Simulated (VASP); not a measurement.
# Si (P6_3/mmc) in VASP: settings compared

Aim: see how the results for Si move with the level of theory and the settings. Levels: LDA, PBEsol, revPBE, BLYP. Tasks: single point.

Program: VASP 6.6.1. These are calculated values, not measurements. Logs are shortened: lines on timing, memory, paths and dates and some standing lists are left out, and cuts for length are marked.

**1. The cell of the first run**

It takes space group P6_3/mmc (No. 194, hexagonal). The conventional cell has a = 2.444 Å, b = 2.444 Å, c = 4.152 Å, α = 90.00°, β = 90.00°, γ = 120.00°. Within 3.2 Å of Si (site symmetry -6m2) lie 12 Si at 2.44 to 2.51 Å.

This isn't the form of Si at room conditions, which is diamond.

**2. Single point, LDA**

Input file INCAR:

```
PREC = Accurate
ENCUT = 520
EDIFF = 1E-6
ISMEAR = 1
SIGMA = 0.05
LREAL = F
LASPH = T
NELM = 60
ALGO = Normal
ISIF = 2
LWAVE = F
LCHARG = F
NBANDS = 11
```

Input file KPOINTS:

```
regular mesh
0
Gamma
  15 15 8
```

Input file POSCAR:

```
Si
1.0
    2.4440000000      0.0000000000      0.0000000000
   -1.2220000000      2.1165660868      0.0000000000
    0.0000000000      0.0000000000      4.1520000000
Si
2
Direct
    0.3333330000      0.6666670000      0.2500000000
    0.6666670000      0.3333330000      0.7500000000
```

Potentials or basis: VASP PAW LDA potentials, release 64 (Si).

Started as:

```sh
cat potpaw_LDA.64/Si/POTCAR > POTCAR
mpirun -np 1 vasp_std > vasp.out
```

OUTCAR:

```text
PREC = Accurate
   ENCUT = 520
   EDIFF = 1E-6
   ISMEAR = 1
   LREAL = F
   LASPH = T
   NELM = 60
   ISIF = 2

 ion  position               nearest neighbor table
   1  0.333  0.667  0.250-   2 2.51   2 2.51   2 2.51   2 2.51   2 2.51   2 2.51
   2  0.667  0.333  0.750-   1 2.51   1 2.51   1 2.51   1 2.51   1 2.51   1 2.51

  LATTYP: Found a hexagonal cell.
 ALAT       =     2.4440000000
 C/A-ratio  =     1.6988543372

  Lattice vectors:

 A1 = (   2.4440000000,   0.0000000000,   0.0000000000)
 A2 = (  -1.2220000000,   2.1165660868,   0.0000000000)
 A3 = (   0.0000000000,   0.0000000000,   4.1520000000)

Analysis of symmetry for initial positions (statically):
=====================================================================
 Subroutine PRICEL returns:
 Original cell was already a primitive cell.

 Routine SETGRP: Setting up the symmetry group for a
 hexagonal supercell.

 Subroutine GETGRP returns: Found 24 space group operations
 (whereof 12 operations were pure point group operations)
 out of a pool of 24 trial point group operations.

The static configuration has the point symmetry D_3d.
 The point group associated with its full space group is D_6h.

Analysis of symmetry for dynamics (positions and initial velocities):
=====================================================================
 Subroutine PRICEL returns:
 Original cell was already a primitive cell.

 Routine SETGRP: Setting up the symmetry group for a
 hexagonal supercell.

 Subroutine GETGRP returns: Found 24 space group operations
 (whereof 12 operations were pure point group operations)
 out of a pool of 24 trial point group operations.

The dynamic configuration has the point symmetry D_3d.
 The point group associated with its full space group is D_6h.

 Subroutine INISYM returns: Found 24 space group operations
 (whereof 12 operations are pure point group operations),
 and found     1 'primitive' translations

----------------------------------------------------------------------------------------

                                     Primitive cell

  volume of cell :      21.4778

  direct lattice vectors                    reciprocal lattice vectors
     2.444000000  0.000000000  0.000000000     0.409165303  0.236231698  0.000000000
    -1.222000000  2.116566087  0.000000000     0.000000000  0.472463395  0.000000000
     0.000000000  0.000000000  4.152000000     0.000000000  0.000000000  0.240847784

  length of vectors
     2.444000000  2.444000000  4.152000000     0.472463395  0.472463395  0.240847784

  position of ions in fractional coordinates (direct lattice)
     0.333333000  0.666667000  0.250000000
     0.666667000  0.333333000  0.750000000

  ion indices of the primitive-cell ions
   primitive index   ion index
                 1           1
                 2           2

----------------------------------------------------------------------------------------

 KPOINTS: regular mesh

Automatic generation of k-mesh.
 Grid dimensions read from file:
 generate k-points for:   15   15    8

 Generating k-lattice:

  Cartesian coordinates                     Fractional coordinates (reciprocal lattice)
     0.027277687  0.015748780  0.000000000     0.066666667  0.000000000  0.000000000
     0.000000000  0.031497560  0.000000000     0.000000000  0.066666667  0.000000000
     0.000000000  0.000000000  0.030105973     0.000000000  0.000000000  0.125000000

  Length of vectors
     0.031497560  0.031497560  0.030105973

  Shift w.r.t. Gamma in fractional coordinates (k-lattice)
     0.000000000  0.000000000  0.000000000

 Subroutine IBZKPT returns following result:
 ===========================================

 Found    135 irreducible k-points:

 Following reciprocal coordinates:
            Coordinates               Weight
  0.000000  0.000000  0.000000      1.000000
  0.066667  0.000000  0.000000      6.000000
  0.133333  0.000000  0.000000      6.000000
  0.200000  0.000000  0.000000      6.000000
  0.266667  0.000000  0.000000      6.000000
  0.333333 -0.000000  0.000000      6.000000
[... 16 lines left out ...]
  0.333333  0.200000  0.000000     12.000000
  0.400000  0.200000  0.000000      6.000000
 [... further k-points ...]
   k-points           NKPTS =    135   k-points in BZ     NKDIM =    135   number of bands    NBANDS=     11
   number of dos      NEDOS =    301   number of ions     NIONS =      2
   total plane-waves  NPLWV =  10368
   dimension x,y,z NGX =    18 NGY =   18 NGZ =   32
   dimension x,y,z NGXF=    36 NGYF=   36 NGZF=   64
   ions per type =               2
   NGX,Y,Z   is equivalent  to a cutoff of  12.24, 12.24, 12.81 a.u.
   NGXF,Y,Z  is equivalent  to a cutoff of  24.49, 24.49, 25.63 a.u.
 SYSTEM =  unknown system
   PREC   = accura    normal or accurate (medium, high low for compatibility)
   ISTART =      0    job   : 0-new  1-cont  2-samecut
   ICHARG =      2    charge: 1-file 2-atom 10-const
   ISPIN  =      1    spin polarized calculation?
   LNONCOLLINEAR =      F non collinear calculations
   LSORBIT =      F    spin-orbit coupling
   LASPH  =      T    aspherical Exc in radial PAW
   ENCUT  =  520.0 eV  38.22 Ry    6.18 a.u.   4.54  4.54  7.72*2*pi/ulx,y,z
   NELM   =     60;   NELMIN=  2; NELMDL= -5     # of ELM steps
   EDIFF  = 0.1E-05   stopping-criterion for ELM
   LREAL  =      F    real-space projection
   EDIFFG = 0.1E-04   stopping-criterion for IOM
   NSW    =      0    number of steps for IOM
   IBRION =     -1    ionic relax: 0-MD 1-quasi-New 2-CG
   NFREE  =      0    steps in history (QN), initial steepest desc. (CG)
   ISIF   =      2    stress and relaxation
   ISYM   =      2    0-nonsym 1-usesym 2-fastsym
   POTIM  = 0.5000    time-step for ionic-motion
   TEBEG  =    0.0;   TEEND  =   0.0 temperature during run
   PSTRESS=    0.0 pullay stress
   NELECT =       8.0000    total number of electrons
   NUPDOWN=      -1.0000    fix difference up-down
   EMIN   =  10.00;   EMAX   =-10.00  energy-range for DOS
   EFERMI =   0.00;   METHOD = LEGACY
   ISMEAR =     1;   SIGMA  =   0.05  broadening in eV -4-tet -1-fermi 0-gaus
   EFERMI_NEDOS =   21; number of points for ismear=-14 and -15
   IALGO  =     38    algorithm
   IMIX   =      4    mixing-type and parameters
     AMIX     =   0.40;   BMIX     =  1.00
     AMIX_MAG =   1.60;   BMIX_MAG =  1.00
  volume/ion in A,a.u.               =      10.74        72.47
  Fermi-wavevector in a.u.,A,eV,Ry     =   1.177899  2.225906 18.877348  1.387446
  Thomas-Fermi vector in A             =   2.314237
   LORBIT       =      0    0 simple, 1 ext, 2 COOP (PROOUT), +10 PAW based schemes
   GGA     = CA    functional components
   LHFCALC =     F    Hartree Fock is set to
   AEXX    =    0.0000 exact exchange contribution
   IVDW    =     0    specifies the selected vdW correction
   LEPSILON=     F    determine dielectric tensor
   LRPA    =     F    only Hartree local field effects (RPA)
 non-spin polarized calculation
 Methfessel and Paxton  Order N= 1 SIGMA  =   0.05
  energy-cutoff  :      520.00
  volume of cell :       21.48
 maximum number of plane-waves:       598
   NGX =  9   NGY =  9   NGZ = 15

 number of electron       8.0000001 magnetization

 Free energy of the ion-electron system (eV)
  ---------------------------------------------------
  ext. energy  EPLUGINS =         0.00000000
  ---------------------------------------------------
  free energy    TOTEN  =       -10.44457074 eV

  energy without entropy =      -10.44451670  energy(sigma->0) =      -10.44455273

 E-fermi :  14.4874     XC(G=0): -12.5064

 val. band max:       14.4416507002   @ k =   0.4000   0.2000   0.0000
 cond. band min:      14.4925413077   @ k =   0.2000   0.1333   0.1250
 fundamental gap:      0.0508906075
 Fermi energy:        14.4873586880

 k-point     1 :       0.0000    0.0000    0.0000
  band No.  band energies     occupation
      1      -2.8340      2.00000
      2       5.3704      2.00000
      3       5.3746      2.00000
      4      25.9218      0.00000
      5      25.9218      0.00000
      6      26.3661      0.00000
      7      26.3763      0.00000
      8      26.3763      0.00000
      9      28.3779      0.00000
     10      30.8019      0.00000
     11      31.7576      0.00000

 k-point     2 :       0.0667    0.0000    0.0000
  band No.  band energies     occupation
      1      -2.6904      2.00000
      2       5.5045      2.00000
      3       5.5132      2.00000
      4      23.3458      0.00000
      5      24.4486      0.00000
      6      25.8002      0.00000
      7      27.5407      0.00000
      8      28.0809      0.00000
      9      28.3786      0.00000
     10      30.0259      0.00000
     11      30.5764      0.00000

 k-point     3 :       0.1333    0.0000    0.0000
  band No.  band energies     occupation
      1      -2.2604      2.00000
      2       5.9067      2.00000
      3       5.9266      2.00000
      4      20.1235      0.00000
      5      23.0124      0.00000
      6      24.7360      0.00000
      7      26.6543      0.00000
      8      27.3911      0.00000
      9      28.9385      0.00000
     10      29.2160      0.00000
     11      29.3356      0.00000

 k-point     4 :       0.2000    0.0000    0.0000
  band No.  band energies     occupation
      1      -1.5463      2.00000
      2       6.5769      2.00000
      3       6.6060      2.00000
      4      16.9648      0.00000
      5      21.8150      0.00000
      6      23.1016      0.00000
      7      24.5472      0.00000
      8      24.7961      0.00000
      9      28.2307      0.00000
     10      28.9662      0.00000
     11      29.4859      0.00000

 k-point     5 :       0.2667    0.0000    0.0000
  band No.  band energies     occupation
      1      -0.5520      2.00000
      2       7.5144      2.00000
      3       7.5281      2.00000
      4      14.0014      2.00000
      5      20.8588      0.00000
      6      20.8701      0.00000
      7      21.6145      0.00000
      8      23.5056      0.00000
      9      27.4091      0.00000
     10      28.4440      0.00000
     11      28.9997      0.00000
[... 211 lines left out ...]
 k-point    21 :       0.2000    0.2000    0.0000
  band No.  band energies     occupation
      1       0.9979      2.00000
      2       8.8866      2.00000
      3       8.9843      2.00000
      4      13.2753      2.00000
      5      13.6779      2.00000
      6      20.3052      0.00000
      7      20.6216      0.00000
      8      21.7340      0.00000
      9      22.2232      0.00000
     10      29.7606      0.00000
     11      31.2065      0.00000

 k-point    22 :       0.2667    0.2000    0.0000
  band No.  band energies     occupation
      1       2.3932      2.00000
      2       9.6176      2.00000
      3      10.3124      2.00000
      4      11.2434      2.00000
      5      12.9459      2.00000
      6      18.2342      0.00000
      7      18.6356      0.00000
      8      20.7918      0.00000
      9      20.9782      0.00000
     10      29.9697      0.00000
     11      32.6844      0.00000

 k-point    23 :       0.3333    0.2000    0.0000
  band No.  band energies     occupation
      1       4.0487      2.00000
      2       8.0412      2.00000
      3      11.4442      2.00000
      4      11.8749      2.00000
      5      12.9136      2.00000
      6      16.0213      0.00000
      7      16.6488      0.00000
      8      20.3717      0.00000
      9      20.4254      0.00000
     10      29.7740      0.00000
     11      33.8525      0.00000

 k-point    24 :       0.4000    0.2000    0.0000
  band No.  band energies     occupation
      1       5.8838      2.00000
      2       6.0161      2.00000
      3      11.6692      2.00000
      4      13.2198      2.00000
      5      13.4196      2.00000
      6      14.4417      2.02755
      7      15.5179      0.00000
      8      20.2387      0.00000
      9      20.2578      0.00000
     10      29.6927      0.00000
     11      34.4326      0.00000

 [... further k-points ...]

------------------------ aborting loop because EDIFF is reached ----------------------------------------

  FORCE on cell =-STRESS in cart. coord.  units (eV):
  Direction    XX          YY          ZZ          XY          YZ          ZX
  --------------------------------------------------------------------------------------
  -------------------------------------------------------------------------------------
  Total        5.6659847      5.6659847      5.7583084     -0.0000000      0.0000000      0.0000000
  in kB      422.6643298    422.6643297    429.5513816     -0.0000000      0.0000000      0.0000000
  external PRESSURE =     424.9600137 kB  Pullay stress =       0.0000000 kB

 VOLUME and BASIS-vectors are now :
 -----------------------------------------------------------------------------
  energy-cutoff  :      520.00
  volume of cell :       21.48
      direct lattice vectors                 reciprocal lattice vectors
     2.444000000  0.000000000  0.000000000     0.409165303  0.236231698  0.000000000
    -1.222000000  2.116566087  0.000000000     0.000000000  0.472463395  0.000000000
     0.000000000  0.000000000  4.152000000     0.000000000  0.000000000  0.240847784

 POSITION                                       TOTAL-FORCE (eV/Angst)
 -----------------------------------------------------------------------------------
     -0.00000      1.41104      1.03800        -0.000000      0.000000      0.000000
      1.22200      0.70552      3.11400         0.000000      0.000000      0.000000
 -----------------------------------------------------------------------------------
    total drift:                               -0.000008     -0.000000     -0.000002

  FREE ENERGIE OF THE ION-ELECTRON SYSTEM (eV)
  ---------------------------------------------------
  free  energy   TOTEN  =       -10.4445707387 eV

  energy  without entropy=      -10.4445167041  energy(sigma->0) =      -10.44455273
```

Wall time 12 s (1 thread of Intel Xeon Platinum 8375C at 2.90GHz (Ice Lake), shared host); peak memory 0.13 GiB.

Results:

* Free energy: -10.4446 eV
* Pressure: 42.5 GPa
* Band gap on the k mesh: zero (bands 4 and 5 overlap by 15.20 eV)

Levels at points of the mesh, in eV from the Fermi level:
```
           k point  band 1  band 2  band 3  band 4  band 5  band 6  band 7  band 8  band 9
(0.00, 0.00, 0.00)  -17.32   -9.12   -9.11   11.43   11.43   11.88   11.89   11.89   13.89
(0.00, 0.00, 0.50)  -15.23  -15.23    0.65    0.65   12.85   12.85   12.85   12.85   13.96
```

Caveat: the cell stands under pressure.

**3. Single point, PBEsol**

Input file INCAR:

```
PREC = Accurate
ENCUT = 520
EDIFF = 1E-7
ISMEAR = 1
SIGMA = 0.05
LREAL = F
LASPH = T
NELM = 80
ALGO = Normal
ISIF = 2
LWAVE = F
LCHARG = T
GGA = PS
LELF = T
LVHAR = T
NBANDS = 11
```

Input file KPOINTS:

```
Automatic mesh
0
Gamma
  15 15 8
```

POSCAR is that of step 2.

Potentials or basis: VASP PAW PBE potentials, release 64 (Si).

Started as:

```sh
cat potpaw_PBE.64/Si/POTCAR > POTCAR
mpirun -np 1 vasp_std > vasp.out
```

OUTCAR:

```text
PREC = Accurate
   ENCUT = 520
   EDIFF = 1E-7
   ISMEAR = 1
   LREAL = F
   LASPH = T
   NELM = 80
   ISIF = 2
   GGA = PS

 ion  position               nearest neighbor table
   1  0.333  0.667  0.250-   2 2.51   2 2.51   2 2.51   2 2.51   2 2.51   2 2.51
   2  0.667  0.333  0.750-   1 2.51   1 2.51   1 2.51   1 2.51   1 2.51   1 2.51

  LATTYP: Found a hexagonal cell.
 ALAT       =     2.4440000000
 C/A-ratio  =     1.6988543372

  Lattice vectors:

[... 522 lines left out ...]

 [... further k-points ...]

------------------------ aborting loop because EDIFF is reached ----------------------------------------

  FORCE on cell =-STRESS in cart. coord.  units (eV):
  Direction    XX          YY          ZZ          XY          YZ          ZX
  --------------------------------------------------------------------------------------
  -------------------------------------------------------------------------------------
  Total        6.1897947      6.1897947      6.1755151      0.0000000      0.0000000      0.0000000
  in kB      461.7388856    461.7388856    460.6736720      0.0000000      0.0000000      0.0000000
  external PRESSURE =     461.3838144 kB  Pullay stress =       0.0000000 kB

 VOLUME and BASIS-vectors are now :
 -----------------------------------------------------------------------------
  energy-cutoff  :      520.00
  volume of cell :       21.48
      direct lattice vectors                 reciprocal lattice vectors
     2.444000000  0.000000000  0.000000000     0.409165303  0.236231698  0.000000000
    -1.222000000  2.116566087  0.000000000     0.000000000  0.472463395  0.000000000
     0.000000000  0.000000000  4.152000000     0.000000000  0.000000000  0.240847784

 POSITION                                       TOTAL-FORCE (eV/Angst)
 -----------------------------------------------------------------------------------
     -0.00000      1.41104      1.03800        -0.000000      0.000000      0.000000
      1.22200      0.70552      3.11400         0.000000      0.000000      0.000000
 -----------------------------------------------------------------------------------
    total drift:                               -0.000004     -0.000002     -0.000002

  FREE ENERGIE OF THE ION-ELECTRON SYSTEM (eV)
  ---------------------------------------------------
  free  energy   TOTEN  =       -10.0250971663 eV

  energy  without entropy=      -10.0250290293  energy(sigma->0) =      -10.02507445
```

OSZICAR:

```text
N       E                     dE             d eps       ncg     rms          rms(c)
DAV:   1     0.585599096478E+01    0.58560E+01   -0.36874E+03  2970   0.633E+02
DAV:   2    -0.974194931132E+01   -0.15598E+02   -0.15007E+02  3887   0.911E+01
DAV:   3    -0.101069341418E+02   -0.36498E+00   -0.36425E+00  3890   0.111E+01
DAV:   4    -0.101077658793E+02   -0.83174E-03   -0.83169E-03  3615   0.666E-01
DAV:   5    -0.101077678034E+02   -0.19241E-05   -0.19232E-05  3765   0.294E-02    0.690E+00
DAV:   6    -0.100556767567E+02    0.52091E-01   -0.80435E-03  3396   0.461E-01    0.384E+00
DAV:   7    -0.100254143328E+02    0.30262E-01   -0.15663E-02  3274   0.647E-01    0.209E-01
DAV:   8    -0.100251009513E+02    0.31338E-03   -0.19255E-04  4159   0.951E-02    0.241E-02
DAV:   9    -0.100250979397E+02    0.30115E-05   -0.32662E-06  3601   0.110E-02    0.309E-03
DAV:  10    -0.100250972339E+02    0.70579E-06   -0.26709E-07  3769   0.270E-03    0.158E-03
DAV:  11    -0.100250971663E+02    0.67646E-07   -0.12951E-08  2166   0.796E-04
   1 F= -.10025097E+02 E0= -.10025074E+02  d E =-.681369E-04
```

Wall time 17 s (1 thread of Intel Xeon Platinum 8375C at 2.90GHz (Ice Lake), shared host); peak memory 0.14 GiB.

What came out:

| Item | Value |
| --- | --- |
| Free energy | -10.0251 eV |
| Pressure | 46.1 GPa |
| Band gap on the k mesh | zero (bands 4 and 5 overlap by 15.29 eV) |

Caveat: the cell stands under pressure; the PAW data sets were made with another functional, which shifts forces and pressure a little.

(Continued in part 2 of 2.)
